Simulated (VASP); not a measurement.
# Mg3Zn (Fm-3m) in VASP: notebook

One crystal, Mg3Zn, is run at these levels: PBEsol; tasks: single point.

All numbers are computed with VASP 6.6.1; they aren't measurements. Logs are shortened: lines on timing, memory, paths and dates and some standing lists are left out, and cuts for length are marked.

**1. Starting point**

It takes space group Fm-3m (No. 225, cubic). The conventional cell has a = 6.928 Å, b = 6.928 Å, c = 6.928 Å, α = 90.00°, β = 90.00°, γ = 90.00°. Mg (site symmetry m-3m) is surrounded by 8 Mg at 3.00 Å. Mg (site symmetry -43m) has 4 Mg at 3.00 Å and 4 Zn at 3.00 Å as nearest neighbours. Zn (site symmetry m-3m) has 8 Mg at 3.00 Å as nearest neighbours.

The cell comes from a database or a generator and needn't be the stable form of this composition.

**2. Single point, PBEsol**

Input file INCAR:

```
SYSTEM = Mg3Zn
  PREC = Accurate
  ENCUT = 520
  EDIFF = 1E-6
  ISMEAR = 0
  SIGMA = 0.1
  LREAL = .FALSE.
  LASPH = .TRUE.
  NELM = 60
  ALGO = Normal
  ISIF = 2
  LWAVE = .FALSE.
  LCHARG = .FALSE.
  GGA = PS
  NBANDS = 17
```

Input file KPOINTS:

```
Automatic mesh
0
G
  6 6 6
  0 0 0
```

Input file POSCAR:

```
Mg3Zn
1.0
    0.0000000000      3.4639645104      3.4639645104
    3.4639645104      0.0000000000      3.4639645104
    3.4639645104      3.4639645104      0.0000000000
Mg Zn
3 1
Direct
    0.5000000000      0.5000000000      0.5000000000
    0.2500000000      0.2500000000      0.2500000000
    0.7500000000      0.7500000000      0.7500000000
    0.0000000000      0.0000000000      0.0000000000
```

Potentials or basis: VASP PAW PBE potentials, release 64 (Mg, Zn).

Launch:

```bash
$ cat potpaw_PBE.64/Mg/POTCAR potpaw_PBE.64/Zn/POTCAR > POTCAR
$ mpirun -np 1 vasp_std > vasp.out
```

OUTCAR:

```text
SYSTEM = Mg3Zn
   PREC = Accurate
   ENCUT = 520
   EDIFF = 1E-6
   ISMEAR = 0
   LREAL = .FALSE.
   LASPH = .TRUE.
   NELM = 60
   ISIF = 2
   GGA = PS

 ion  position               nearest neighbor table
   1  0.500  0.500  0.500-   2 3.00   2 3.00   2 3.00   2 3.00   3 3.00   3 3.00   3 3.00   3 3.00

   2  0.250  0.250  0.250-   4 3.00   4 3.00   4 3.00   1 3.00   4 3.00   1 3.00   1 3.00   1 3.00
                             3 3.46   3 3.46   3 3.46   3 3.46   3 3.46   3 3.46
   3  0.750  0.750  0.750-   1 3.00   1 3.00   1 3.00   1 3.00   4 3.00   4 3.00   4 3.00   4 3.00
                             2 3.46   2 3.46   2 3.46   2 3.46   2 3.46   2 3.46
   4  0.000  0.000  0.000-   3 3.00   3 3.00   3 3.00   2 3.00   3 3.00   2 3.00   2 3.00   2 3.00

  LATTYP: Found a face centered cubic cell.
 ALAT       =     6.9279290208

  Lattice vectors:

 A1 = (   0.0000000000,   3.4639645104,   3.4639645104)
 A2 = (   3.4639645104,   0.0000000000,   3.4639645104)
 A3 = (   3.4639645104,   3.4639645104,   0.0000000000)

Analysis of symmetry for initial positions (statically):
=====================================================================
 Subroutine PRICEL returns:
 Original cell was already a primitive cell.

 Routine SETGRP: Setting up the symmetry group for a
 face centered cubic supercell.

 Subroutine GETGRP returns: Found 48 space group operations
 (whereof 48 operations were pure point group operations)
 out of a pool of 48 trial point group operations.

The static configuration has the point symmetry O_h .

Analysis of symmetry for dynamics (positions and initial velocities):
=====================================================================
 Subroutine PRICEL returns:
 Original cell was already a primitive cell.

 Routine SETGRP: Setting up the symmetry group for a
 face centered cubic supercell.

 Subroutine GETGRP returns: Found 48 space group operations
 (whereof 48 operations were pure point group operations)
 out of a pool of 48 trial point group operations.

The dynamic configuration has the point symmetry O_h .

 Subroutine INISYM returns: Found 48 space group operations
 (whereof 48 operations are pure point group operations),
 and found     1 'primitive' translations

----------------------------------------------------------------------------------------

                                     Primitive cell

  volume of cell :      83.1286

  direct lattice vectors                    reciprocal lattice vectors
     0.000000000  3.463964510  3.463964510    -0.144343280  0.144343280  0.144343280
     3.463964510  0.000000000  3.463964510     0.144343280 -0.144343280  0.144343280
     3.463964510  3.463964510  0.000000000     0.144343280  0.144343280 -0.144343280

  length of vectors
     4.898785590  4.898785590  4.898785590     0.250009895  0.250009895  0.250009895

  position of ions in fractional coordinates (direct lattice)
     0.500000000  0.500000000  0.500000000
     0.250000000  0.250000000  0.250000000
     0.750000000  0.750000000  0.750000000
     0.000000000  0.000000000  0.000000000

  ion indices of the primitive-cell ions
   primitive index   ion index
                 1           1
                 2           2
                 3           3
                 4           4

----------------------------------------------------------------------------------------

 KPOINTS: Automatic mesh

Automatic generation of k-mesh.
 Grid dimensions read from file:
 generate k-points for:    6    6    6

 Generating k-lattice:

  Cartesian coordinates                     Fractional coordinates (reciprocal lattice)
    -0.024057213  0.024057213  0.024057213     0.166666667  0.000000000  0.000000000
     0.024057213 -0.024057213  0.024057213     0.000000000  0.166666667  0.000000000
     0.024057213  0.024057213 -0.024057213     0.000000000  0.000000000  0.166666667

  Length of vectors
     0.041668316  0.041668316  0.041668316

  Shift w.r.t. Gamma in fractional coordinates (k-lattice)
     0.000000000  0.000000000  0.000000000

 Subroutine IBZKPT returns following result:
 ===========================================

 Found     16 irreducible k-points:

 Following reciprocal coordinates:
            Coordinates               Weight
  0.000000  0.000000  0.000000      1.000000
  0.166667  0.000000  0.000000      8.000000
  0.333333  0.000000  0.000000      8.000000
  0.500000  0.000000  0.000000      4.000000
  0.166667  0.166667  0.000000      6.000000
  0.333333  0.166667  0.000000     24.000000
[... 8 lines left out ...]
 -0.333333  0.333333  0.166667     24.000000
 -0.333333  0.500000  0.166667     12.000000
   k-points           NKPTS =     16   k-points in BZ     NKDIM =     16   number of bands    NBANDS=     17
   number of dos      NEDOS =    301   number of ions     NIONS =      4
   total plane-waves  NPLWV =  46656
   dimension x,y,z NGX =    36 NGY =   36 NGZ =   36
   dimension x,y,z NGXF=    72 NGYF=   72 NGZF=   72
   ions per type =               3   1
   NGX,Y,Z   is equivalent  to a cutoff of  12.22, 12.22, 12.22 a.u.
   NGXF,Y,Z  is equivalent  to a cutoff of  24.43, 24.43, 24.43 a.u.
 SYSTEM =  Mg3Zn
   PREC   = accura    normal or accurate (medium, high low for compatibility)
   ISTART =      0    job   : 0-new  1-cont  2-samecut
   ICHARG =      2    charge: 1-file 2-atom 10-const
   ISPIN  =      1    spin polarized calculation?
   LNONCOLLINEAR =      F non collinear calculations
   LSORBIT =      F    spin-orbit coupling
   LASPH  =      T    aspherical Exc in radial PAW
   ENCUT  =  520.0 eV  38.22 Ry    6.18 a.u.   9.11  9.11  9.11*2*pi/ulx,y,z
   NELM   =     60;   NELMIN=  2; NELMDL= -5     # of ELM steps
   EDIFF  = 0.1E-05   stopping-criterion for ELM
   LREAL  =      F    real-space projection
   EDIFFG = 0.1E-04   stopping-criterion for IOM
   NSW    =      0    number of steps for IOM
   IBRION =     -1    ionic relax: 0-MD 1-quasi-New 2-CG
   NFREE  =      0    steps in history (QN), initial steepest desc. (CG)
   ISIF   =      2    stress and relaxation
   ISYM   =      2    0-nonsym 1-usesym 2-fastsym
   POTIM  = 0.5000    time-step for ionic-motion
   TEBEG  =    0.0;   TEEND  =   0.0 temperature during run
   PSTRESS=    0.0 pullay stress
   NELECT =      18.0000    total number of electrons
   NUPDOWN=      -1.0000    fix difference up-down
   EMIN   =  10.00;   EMAX   =-10.00  energy-range for DOS
   EFERMI =   0.00;   METHOD = LEGACY
   ISMEAR =     0;   SIGMA  =   0.10  broadening in eV -4-tet -1-fermi 0-gaus
   EFERMI_NEDOS =   21; number of points for ismear=-14 and -15
   IALGO  =     38    algorithm
   IMIX   =      4    mixing-type and parameters
     AMIX     =   0.40;   BMIX     =  1.00
     AMIX_MAG =   1.60;   BMIX_MAG =  1.00
  volume/ion in A,a.u.               =      20.78       140.24
  Fermi-wavevector in a.u.,A,eV,Ry     =   0.983065  1.857723 13.148899  0.966417
  Thomas-Fermi vector in A             =   2.114195
   LORBIT       =      0    0 simple, 1 ext, 2 COOP (PROOUT), +10 PAW based schemes
   GGA     = PS    functional components
   LHFCALC =     F    Hartree Fock is set to
   AEXX    =    0.0000 exact exchange contribution
   IVDW    =     0    specifies the selected vdW correction
   LEPSILON=     F    determine dielectric tensor
   LRPA    =     F    only Hartree local field effects (RPA)
 non-spin polarized calculation
 Gauss-broadening in eV      SIGMA  =   0.10
  energy-cutoff  :      520.00
  volume of cell :       83.13
 maximum number of plane-waves:      2253
   NGX = 19   NGY = 19   NGZ = 19

 number of electron      18.0000007 magnetization

 Free energy of the ion-electron system (eV)
  ---------------------------------------------------
  ext. energy  EPLUGINS =         0.00000000
  ---------------------------------------------------
  free energy    TOTEN  =        -6.65347268 eV

  energy without entropy =       -6.64081569  energy(sigma->0) =       -6.64714419

 E-fermi :   2.6888     XC(G=0):  -9.1745

 val. band max:        2.6611560573   @ k =   0.3333   0.3333   0.0000
 cond. band min:       2.7445237365   @ k =   0.5000   0.1667   0.0000
 fundamental gap:      0.0833676793
 Fermi energy:         2.6887842186

 k-point     1 :       0.0000    0.0000    0.0000
  band No.  band energies     occupation
      1      -5.0037      2.00000
      2      -4.4355      2.00000
      3      -4.4355      2.00000
      4      -4.4355      2.00000
      5      -4.3843      2.00000
      6      -4.3843      2.00000
[... 9 lines left out ...]
     16       6.6947      0.00000
     17       6.6947      0.00000

 k-point     2 :       0.1667    0.0000    0.0000
  band No.  band energies     occupation
      1      -4.7472      2.00000
      2      -4.4342      2.00000
      3      -4.4305      2.00000
      4      -4.4305      2.00000
      5      -4.3852      2.00000
      6      -4.3852      2.00000
[... 9 lines left out ...]
     16       6.4670      0.00000
     17       8.0297      0.00000

 k-point     3 :       0.3333    0.0000    0.0000
  band No.  band energies     occupation
      1      -4.4725      2.00000
      2      -4.4244      2.00000
      3      -4.4244      2.00000
      4      -4.3831      2.00000
      5      -4.3831      2.00000
      6      -3.9379      2.00000
[... 9 lines left out ...]
     16       8.2062      0.00000
     17      11.3502      0.00000

 k-point     4 :       0.5000    0.0000    0.0000
  band No.  band energies     occupation
      1      -4.4734      2.00000
      2      -4.4238      2.00000
      3      -4.4238      2.00000
      4      -4.3795      2.00000
      5      -4.3795      2.00000
      6      -2.8818      2.00000
[... 9 lines left out ...]
     16       9.7972      0.00000
     17       9.7972      0.00000

 k-point     5 :       0.1667    0.1667    0.0000
  band No.  band energies     occupation
      1      -4.6632      2.00000
      2      -4.4434      2.00000
      3      -4.4258      2.00000
      4      -4.4258      2.00000
      5      -4.3861      2.00000
      6      -4.3802      2.00000
[... 9 lines left out ...]
     16       7.0150      0.00000
     17       7.8125      0.00000

 k-point     6 :       0.3333    0.1667    0.0000
  band No.  band energies     occupation
      1      -4.4550      2.00000
      2      -4.4276      2.00000
      3      -4.4174      2.00000
      4      -4.4123      2.00000
      5      -4.3772      2.00000
      6      -4.0222      2.00000
[... 9 lines left out ...]
     16       8.6772      0.00000
     17       9.9251      0.00000

 k-point     7 :       0.5000    0.1667    0.0000
  band No.  band energies     occupation
      1      -4.4594      2.00000
      2      -4.4260      2.00000
      3      -4.4151      2.00000
      4      -4.3993      2.00000
      5      -4.3780      2.00000
      6      -2.9548      2.00000
[... 9 lines left out ...]
     16       9.6837      0.00000
     17      10.2187      0.00000

 k-point     8 :      -0.3333    0.1667    0.0000
  band No.  band energies     occupation
      1      -4.4553      2.00000
      2      -4.4290      2.00000
      3      -4.4162      2.00000
      4      -4.3922      2.00000
      5      -4.3869      2.00000
      6      -3.3514      2.00000
[... 9 lines left out ...]
     16       8.9264      0.00000
     17      10.7820      0.00000
[... 43 lines left out ...]
      1      -4.4602      2.00000
      2      -4.4353      2.00000
      3      -4.4067      2.00000
      4      -4.3994      2.00000
      5      -4.3727      2.00000
      6      -2.6918      2.00000
[... 9 lines left out ...]
     16       9.9767      0.00000
     17      11.0854      0.00000

 k-point    12 :      -0.3333    0.3333    0.0000
  band No.  band energies     occupation
      1      -4.4497      2.00000
      2      -4.4234      2.00000
      3      -4.4152      2.00000
      4      -4.4026      2.00000
      5      -4.3830      2.00000
      6      -2.3598      2.00000
[... 9 lines left out ...]
     16       9.2463      0.00000
     17      10.9589      0.00000

 k-point    13 :       0.5000    0.5000    0.0000
  band No.  band energies     occupation
      1      -4.4682      2.00000
      2      -4.4500      2.00000
      3      -4.3934      2.00000
      4      -4.3934      2.00000
      5      -4.3679      2.00000
      6      -2.1675      2.00000
[... 9 lines left out ...]
     16      10.0314      0.00000
     17      10.9407      0.00000

 k-point    14 :       0.5000    0.3333    0.1667
  band No.  band energies     occupation
      1      -4.4481      2.00000
      2      -4.4271      2.00000
      3      -4.4185      2.00000
      4      -4.4052      2.00000
      5      -4.3787      2.00000
      6      -3.2655      2.00000
[... 9 lines left out ...]
     16       9.0001      0.00000
     17       9.9316      0.00000

 k-point    15 :      -0.3333    0.3333    0.1667
  band No.  band energies     occupation
      1      -4.4433      2.00000
      2      -4.4334      2.00000
      3      -4.4147      2.00000
      4      -4.4010      2.00000
      5      -4.3816      2.00000
      6      -2.2988      2.00000
[... 9 lines left out ...]
     16       9.8868      0.00000
     17      10.5889      0.00000

 k-point    16 :      -0.3333    0.5000    0.1667
  band No.  band energies     occupation
      1      -4.4531      2.00000
      2      -4.4328      2.00000
      3      -4.4162      2.00000
      4      -4.3934      2.00000
      5      -4.3770      2.00000
      6      -1.9620      2.00000
[... 9 lines left out ...]
     16      10.5026      0.00000
     17      11.4722      0.00000

------------------------ aborting loop because EDIFF is reached ----------------------------------------

  FORCE on cell =-STRESS in cart. coord.  units (eV):
  Direction    XX          YY          ZZ          XY          YZ          ZX
  --------------------------------------------------------------------------------------
  -------------------------------------------------------------------------------------
  Total       -1.2231169     -1.2231169     -1.2231169      0.0000000      0.0000000     -0.0000000
  in kB      -23.5737270    -23.5737270    -23.5737270      0.0000000      0.0000000     -0.0000000
  external PRESSURE =     -23.5737270 kB  Pullay stress =       0.0000000 kB

 VOLUME and BASIS-vectors are now :
 -----------------------------------------------------------------------------
  energy-cutoff  :      520.00
  volume of cell :       83.13
      direct lattice vectors                 reciprocal lattice vectors
     0.000000000  3.463964510  3.463964510    -0.144343280  0.144343280  0.144343280
     3.463964510  0.000000000  3.463964510     0.144343280 -0.144343280  0.144343280
     3.463964510  3.463964510  0.000000000     0.144343280  0.144343280 -0.144343280

 POSITION                                       TOTAL-FORCE (eV/Angst)
 -----------------------------------------------------------------------------------
      3.46396      3.46396      3.46396        -0.000000      0.000000      0.000000
      1.73198      1.73198      1.73198        -0.000000     -0.000000     -0.000000
      5.19595      5.19595      5.19595         0.000000      0.000000      0.000000
      0.00000      0.00000      0.00000        -0.000000      0.000000      0.000000
 -----------------------------------------------------------------------------------
    total drift:                               -0.000000      0.000000      0.000000

  FREE ENERGIE OF THE ION-ELECTRON SYSTEM (eV)
  ---------------------------------------------------
  free  energy   TOTEN  =        -6.6534726774 eV

  energy  without entropy=       -6.6408156939  energy(sigma->0) =       -6.64714419
```

Wall time 29 s (1 thread of Intel Xeon 6975P-C, shared host); peak memory 0.21 GiB.

What came out:

```
Free energy            : -6.6535 eV
Pressure               : -2.4 GPa
Band gap on the k mesh : none (metal or under the smearing width)
```

Caveat: the PAW data sets were made with another functional, which shifts forces and pressure a little.

**3. Single point, PBEsol**

This run uses another cell than the first one, of 21.32 Å³/atom, 1.026 times its volume.

Input file INCAR:

```
SYSTEM = Mg3Zn
PREC     = Accurate       ! precision mode
ENCUT    = 520            ! plane-wave cutoff, eV
EDIFF    = 1E-7           ! SCF threshold, eV
ISMEAR   = 0              ! smearing method
SIGMA    = 0.1            ! smearing width, eV
LREAL    = .FALSE.        ! projectors in reciprocal space
LASPH    = .TRUE.         ! aspherical terms in the spheres
NELM     = 80             ! most SCF steps
ALGO     = Normal         ! electronic algorithm
ISIF     = 2              ! what is computed and relaxed
LWAVE    = .FALSE.        ! write WAVECAR
LCHARG   = .FALSE.        ! write CHGCAR
GGA      = PS             ! functional
NBANDS   = 17             ! bands
```

Input file KPOINTS:

```
regular mesh
0
G
  6 6 6
  0 0 0
```

Input file POSCAR:

```
Mg3Zn
1.0
    0.0000000000      3.4936995658      3.4936995658
    3.4936995658      0.0000000000      3.4936995658
    3.4936995658      3.4936995658      0.0000000000
Mg Zn
3 1
Direct
    0.5000000000      0.5000000000      0.5000000000
    0.2500000000      0.2500000000      0.2500000000
    0.7500000000      0.7500000000      0.7500000000
    0.0000000000      0.0000000000      0.0000000000
```

Potentials or basis: VASP PAW PBE potentials, release 64 (Mg, Zn).

Launch:

```bash
$ cat potpaw_PBE.64/Mg/POTCAR potpaw_PBE.64/Zn/POTCAR > POTCAR
$ mpirun -np 1 vasp_std > vasp.out
```

Run time: 35 s. Hardware: 1 thread of Intel Xeon 6975P-C, shared host; peak memory 0.24 GiB.

The run converged. Its results:

- Free energy: -6.6165 eV
- Pressure: -3.1 GPa
- Band gap on the k mesh: none (metal or under the smearing width)

Levels at points of the mesh, in eV from the Fermi level:
| k point | band 7 | band 8 | band 9 | band 10 | band 11 | band 12 |
| --- | --- | --- | --- | --- | --- | --- |
| (0.00, 0.00, 0.00) | 1.04 | 1.04 | 1.04 | 1.55 | 1.79 | 1.79 |
| (0.50, 0.00, 0.00) | -4.94 | 0.38 | 0.38 | 0.95 | 0.95 | 1.07 |
| (0.50, 0.50, 0.00) | -4.18 | -1.61 | -1.61 | -1.46 | -0.36 | 6.35 |

Caveat: the PAW data sets were made with another functional, which shifts forces and pressure a little.

**4. Single point, PBEsol**

This run uses another cell than the first one, of 21.86 Å³/atom, 1.052 times its volume.

Input file INCAR:

```
PREC = Accurate
ENCUT = 520
EDIFF = 1E-6
ISMEAR = 0
SIGMA = 0.1
LREAL = F
LASPH = T
NELM = 80
ALGO = Normal
ISIF = 2
LWAVE = F
LCHARG = F
GGA = PS
NBANDS = 17
```

Input file KPOINTS:

```
Automatic mesh
0
Gamma
  6 6 6
```

Input file POSCAR:

```
Mg3Zn
1.0
    0.0000000000      3.5229369047      3.5229369047
    3.5229369047      0.0000000000      3.5229369047
    3.5229369047      3.5229369047      0.0000000000
Mg Zn
3 1
Direct
    0.5000000000      0.5000000000      0.5000000000
    0.2500000000      0.2500000000      0.2500000000
    0.7500000000      0.7500000000      0.7500000000
    0.0000000000      0.0000000000      0.0000000000
```

Launch:

```bash
$ cat potpaw_PBE.64/Mg/POTCAR potpaw_PBE.64/Zn/POTCAR > POTCAR
$ mpirun -np 1 vasp_std > vasp.out
```

Run time: 36 s. Hardware: 1 thread of Intel Xeon 6975P-C, shared host; peak memory 0.24 GiB.

The run converged. Its results:

* Free energy: -6.5703 eV
* Pressure: -3.8 GPa
* Band gap on the k mesh: none (metal or under the smearing width)

Levels at points of the mesh, in eV from the Fermi level:
```
           k point  band 7  band 8  band 9  band 10  band 11  band 12
(0.00, 0.00, 0.00)    1.05    1.05    1.05     1.43     1.77     1.77
(0.50, 0.00, 0.00)   -4.85    0.40    0.40     0.95     0.95     1.00
(0.50, 0.50, 0.00)   -4.11   -1.56   -1.56    -1.45    -0.38     6.26
```

Caveat: the PAW data sets were made with another functional, which shifts forces and pressure a little.

**5. Overview**

| cell | gap on the mesh (eV) | pressure (GPa) |
| --- | --- | --- |
| Fm-3m, 20.78 Å³/atom | none | -2.4 |
| Fm-3m, 21.32 Å³/atom | none | -3.1 |
| Fm-3m, 21.86 Å³/atom | none | -3.8 |

Alike in all rows: task single point; level PBEsol; potentials or basis VASP PAW PBE potentials, release 64 (Mg, Zn); no spin polarisation; k mesh 6 × 6 × 6; cutoff (eV) 520; smearing gaussian 0.1 eV.

Every run on the cell as given and a fine mesh finds a metal.

Caveats: the PAW data sets were made with another functional, which shifts forces and pressure a little.

Total energies depend on the potentials used, so only differences within one code and one set of settings carry meaning.
